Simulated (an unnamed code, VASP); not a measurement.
## BN: VASP beside the unnamed code

Aim: how closely do two programs agree when they are given the same cell, functional and k mesh? The cell is taken from a series of runs on this material, whose earlier steps may have relaxed, scaled, displaced or heated it; both programs get it as it stands.

Main program and level: unnamed code; plane waves, with VASP 6.6.1 beside it; r2SCAN.

## Step 1: Starting point

Symmetry: P6_3/mmc, No. 194, hexagonal system. The conventional cell has a = 2.500 Å, b = 2.500 Å, c = 6.885 Å, α = 90.00°, β = 90.00°, γ = 120.00°. Nearest to B lie 3 N at 1.44 Å. Nearest to N lie 3 B at 1.44 Å. Farther neighbours and most contacts between anions are not listed.

## Step 2: unnamed code: zone-centre phonons, r2SCAN

The unnamed code runs on its PAW soft_1 files.

Second derivatives magnify differences that forces hide, and they need a tight electronic threshold.

Contents of input.yaml:

```yaml
crystal:
  lattice:
    - [2.5000474996, 0.0, 0.0]
    - [-1.2500237498, 2.1651046453, 0.0]
    - [0.0, 0.0, 6.8846385315]
  atoms:
    - { symbol: B, position: [0.3333333333, 0.6666666667, 0.25] }
    - { symbol: B, position: [0.6666666667, 0.3333333333, 0.75] }
    - { symbol: "N", position: [0.3333333333, 0.6666666667, 0.75] }
    - { symbol: "N", position: [0.6666666667, 0.3333333333, 0.25] }
kpoints:
  mp_grid: { grid: [12, 12, 4] }
hamiltonian:
  xc: r2scan
  pseudopotentials: { kind: paw, paw: { folder: soft_1 } }
scf:
  occupations: { method: fixed }
output:
  eigenvalues: true
phonons:
  method: dfpt
  dielectric: true
  rigid_motions: translations
```

Started as:

```sh
$ dft run input.yaml --threads 8 --pin off --max-ram 16384MiB --backend cpu --events-out ev --progress --plain --runs-dir out
```

Numbers of over 12 decimals in the logs are rounded to 6 here.

Log:

```text
Engine: dft, aarch64-unknown-linux-gnu
Pseudopotentials: kind: paw
Pseudopotential: B, paw, valence charge 3, recommended cutoff 500 eV (meta_gga), soft_1/B.paw
Pseudopotential: N, paw, valence charge 5, recommended cutoff 500 eV (meta_gga), soft_1/N.paw
Functional definition: r2SCAN
  parameter k0 = 0.174
  parameter k1 = 0.065
  parameter a1 = 4.9479
  exchange = r2scan_x(k0 = k0, k1 = k1, a1 = a1)
  correlation = r2scan_c
Crystal: 4 atoms, lattice volume = 37.266 Å³
Basis set: ecut = 500 eV, 979 PW (Γ), exchange–correlation on 100×100×270 points (125 copies of the dense FFT grid, shifted against one another)
Bands: 12, of which v1, the nominal top of the filled ones, is band 8 counted from 1 (7 counted from 0)
Symmetry: 24 space group operations
k-points: 164 of 576 (irreducible under 2 space group operations, time reversal used)
Non-local potential: B, projectors of the file, l = 0: 2, l = 1: 2, l = 2: 1
Non-local potential: N, projectors of the file, l = 0: 2, l = 1: 2, l = 2: 1
PAW form: soft (Blöchl's): semilocal exchange-correlation on the pseudo side does not see the compensation charge
PAW frozen core: B, regenerated for the run's functional (the file was generated under x = pbe(κ = 0.804, μ = 0.219515), c = pbe(β = 0.066725))
PAW frozen core: N, regenerated for the run's functional (the file was generated under x = pbe(κ = 0.804, μ = 0.219515), c = pbe(β = 0.066725))
PAW one-centre angular grid: B, 302 points (default); XC on 223 of its mesh's 2233 points in the sphere
PAW one-centre angular grid: N, 302 points (default); XC on 160 Gauss nodes
Initial density: superposition of atomic densities (chi_scale 0.1, normalization cell, long waves kept (reshape's long-wave potential 0.01 eV rms))
Initial wavefunctions: pseudopotential atomic-orbital guess
Functional: x = r2scan, c = r2scan; τ floored in thin density (d = 2e-4 eV/Å³)
SCF iter   1: F=—  HF=-1090.264786 eV  |F-HF|=—  |Δ(HF+E_count)|=         —  Δρ=1.41e-1  dr2=7.35e0  dr2_τ=1.30e0  ethr=3.10e-3  ⟨swp⟩=5.0  Hψ=10868  notcnv=0  defer=296
preconditioner: auto → none  [insulator: Δε(μ)=6.316 eV  Ē_g=18.042 eV  n_scr=4 (ndim 8)  ℏωp=24.3 eV  f_vac=0.000  ε∞_Penn≈2.8]
SCF iter   2: F=—  HF=-1088.301781 eV  |F-HF|=—  |Δ(HF+E_count)|=    1.96e0  Δρ=6.19e-2  dr2=6.82e-1  dr2_τ=2.44e-1  ethr=3.10e-3  ⟨swp⟩=3.5  Hψ=5945  notcnv=0  defer=309
SCF iter   3: F=—  HF=-1088.246002 eV  |F-HF|=—  |Δ(HF+E_count)|=   5.58e-2  Δρ=2.34e-2  dr2=1.02e-1  dr2_τ=9.44e-3  ethr=3.10e-3  ⟨swp⟩=2.5  Hψ=3962  notcnv=0  defer=316
SCF iter   4: F=—  HF=-1088.257844 eV  |F-HF|=—  |Δ(HF+E_count)|=   1.18e-2  Δρ=8.54e-3  dr2=1.37e-2  dr2_τ=8.47e-4  ethr=6.40e-4  ⟨swp⟩=2.4  Hψ=3125  notcnv=0  defer=328
SCF iter   5: F=—  HF=-1088.260437 eV  |F-HF|=—  |Δ(HF+E_count)|=   2.59e-3  Δρ=1.45e-3  dr2=3.63e-4  dr2_τ=1.64e-5  ethr=8.54e-5  ⟨swp⟩=2.7  Hψ=3444  notcnv=0  defer=328
SCF iter   6: F=—  HF=-1088.260609 eV  |F-HF|=—  |Δ(HF+E_count)|=   1.73e-4  Δρ=1.58e-4  dr2=5.60e-6  dr2_τ=2.44e-7  ethr=2.27e-6  ⟨swp⟩=2.7  Hψ=3572  notcnv=0  defer=328
SCF iter   7: F=—  HF=-1088.260611 eV  |F-HF|=—  |Δ(HF+E_count)|=   1.28e-6  Δρ=7.06e-6  dr2=9.89e-9  dr2_τ=7.02e-10  ethr=3.50e-8  ⟨swp⟩=2.7  Hψ=3269  notcnv=0  defer=104
SCF iter   8: F=—  HF=-1088.260611 eV  |F-HF|=—  |Δ(HF+E_count)|=   4.31e-7  Δρ=7.25e-7  dr2=1.68e-10  dr2_τ=4.96e-12  ethr=6.18e-11  ⟨swp⟩=2.0  Hψ=3273  notcnv=0  defer=35
SCF iter   9: F=-1088.260611 eV  HF=-1088.260611 eV  |F-HF|=2.27e-13  |Δ(HF+E_count)|=  1.50e-11  Δρ=4.57e-8  dr2=5.38e-13  dr2_τ=6.91e-14  ethr=1.00e-12  ⟨swp⟩=8.5  Hψ=13050  notcnv=0
SCF 1 converged in 9 iterations: F = -1088.260611 eV  dr2 = 5.38e-13
  greatest PAW one-centre occupation: 0.810 electrons in one spin orbital (limit 2), on the N atom at site 3 (counted from 0), in its partial waves of l = 0
DFPT response loops at Γ: preconditioner auto → Resta (q_TF=auto, 2.370 Å⁻¹)  ε∞=3.5 (no band partly filled); β = 1.00, the filter's whole step (`scf.mixing.beta` (0.50) is not read by the response loops at its default; to damp them type it under 1.00, their step now; it binds the ground state too); Broyden in place of MSR1
SCF converged after 9 iterations
Free energy (F): -1088.260611 eV
Harris-Foulkes:  -1088.260611 eV  (|F-HF|=2.27e-13)
Internal energy: -1088.260611 eV  (E = F + TS)
E sigma→0 (E₀):  -1088.260611 eV
Fermi energy:    4.120510 eV
--- Per-component energies (eV) ---
  E_band       = -53.672945
  E_kinetic    = 363.417940
  E_local      = -697.121050  (includes V_loc(G=0)·N_el)
  E_nonlocal   = 85.048433
  E_hartree    = 240.035229
  E_xc         = -181.302988
  E_vxc        = -250.112870  (∫ρ·V_xc dr)
  E_paw        = -420.418772  (= ΣΔE_a)
  E_vpaw       = -49.263896  (= ΣTr[D̂ρ^β])
  E_aug_tail   = 0.000013  (compensation charges beyond the density's cutoff)
  E_vtau       = 14.288027  (kinetic-family band-sum trace: ∫τ·v_τ [+ j·A + Jᵃ·Aᵃ] dr)
  E_ewald      = -477.823402
  E_core_change = -0.096014  (= ΣΔE_core)
  E_smearing   = -0.000000  (= −TS)
  E_closure    = -0.000000  (closes the sum)
  Σ components = -1088.260611   (vs F -1088.260611, Δ=0.00e0)
--- Band table (eV; the first three rows and the last of 164) ---
  k-point 0: bands = [... 4 lower, 2.7779, 2.7779, 2.8045, 2.8045, 9.5059, 14.7073, 16.5418, 16.5418]
  k-point 1: bands = [... 4 lower, 2.7818, 2.7818, 2.8006, 2.8006, 10.1651, 13.6731, 16.5559, 16.5559]
  k-point 2: bands = [... 4 lower, 2.7912, 2.7912, 2.7912, 2.7912, 11.7930, 11.7930, 16.5904, 16.5904]
  k-point 163: bands = [... 4 lower, -1.9655, -1.9655, 2.9822, 2.9822, 10.4831, 10.4831, 16.6809, 16.6809]
--- Phonons (Γ-DFPT): 4 representative perturbations + reference, on 164 of 576 k-points (Σ response iterations 23) ---
  k mesh reduced under 2 symmetry operations, with k and −k counted as one. Each operation leaves every solved perturbation unchanged. A smaller set is not considered because the functional reads the kinetic-energy density
  ASR residual: 7.738e-4 → 0.000e0 eV/Å²; symmetrization residual: 1.235e-6 eV/Å²
  ASR residual per site (eV/Å²): 7.74e-4 7.74e-4 5.70e-4 5.70e-4
  Γ frequencies (cm⁻¹): 0.00 0.00 0.00 40.01 40.01 93.19 775.33 824.82 1370.43 1370.43 1370.52 1370.52
  ε∞ (high-frequency dielectric tensor):
        4.299619    -0.000000     0.000000
        0.000000     4.299619     0.000000
        0.000000     0.000000     2.501421
  ε⁰ (static dielectric tensor: ions relaxed, cell fixed):
        5.999663     0.000000    -0.000000
        0.000000     5.999663    -0.000000
       -0.000000    -0.000000     2.870504
  ε⁰ − ε∞ (ionic part):
        1.700045     0.000000    -0.000000
        0.000000     1.700045    -0.000000
       -0.000000    -0.000000     0.369083
  softest optical mode at Γ: 40.01 cm⁻¹; the repairs (sum rule, projections) moved no ω² at Γ by more than (4.45 cm⁻¹)²
  Born effective charges Z* (e; rows j = field, columns β = displacement):
    site 0:
         2.71598    0.00000    0.00000
         0.00000    2.71598    0.00000
         0.00000   -0.00000    0.71596
    site 1:
         2.71598    0.00000    0.00000
         0.00000    2.71598    0.00000
         0.00000   -0.00000    0.71596
    site 2:
        -2.71598    0.00000   -0.00000
         0.00000   -2.71598   -0.00000
         0.00000    0.00000   -0.71596
    site 3:
        -2.71598   -0.00000   -0.00000
         0.00000   -2.71598   -0.00000
         0.00000    0.00000   -0.71596
  Z* charge neutrality: 1.646e-4 e pre-enforcement
  k-mesh period / interband length: 30.0 Å / 1.29 Å = 23.22 at k = (0.0000, -0.5000, 0.2500), direct gap 5.613 eV — 14 or more, which is no proof of convergence
  optical modes at Γ without the LO–TO term, one row a degenerate level:
      ω (cm⁻¹)  modes    IR ((D/Å)²/amu)
         40.01      2             0.0000
         93.19      1             0.0000
        775.33      1             3.8765
[...]
optical modes at Γ + LO–TO along q̂ = [1.0000, 0.0000, 0.0000]:
      ω (cm⁻¹)  modes    IR ((D/Å)²/amu)
[...]
optical modes at Γ + LO–TO along q̂ = [0.0000, 1.0000, 0.0000]:
      ω (cm⁻¹)  modes    IR ((D/Å)²/amu)
[...]
1370.52      2             0.0000
       1618.85      1            55.7858
  optical modes at Γ + LO–TO along q̂ = [0.0000, 0.0000, 1.0000]:
      ω (cm⁻¹)  modes    IR ((D/Å)²/amu)
         40.01      2             0.0000
         93.19      1             0.0000
        824.82      1             0.0000
        830.56      1             3.8765
       1370.43      2           111.5716
       1370.52      2             0.0000
```

Wall time 19 s (8 threads of Arm Neoverse V2, shared host); peak memory 1.1 GiB.

(Continued in part 2 of 2.)

[Lines on the potential files, build, host, timing and source positions are cut from VASP's logs without a mark.]

[Logs are printed without paths, hosts, clocks, repeated set-up lines and the standing remarks that a program may print on its own settings, such as how far it seeks lower states.]

[Hosts, paths, dates, database ids (printed as entryN), source tags and the programs' standing remarks are cut or masked in the printed files.]

[VASP runs that did not converge can be left out without a line of their own.]
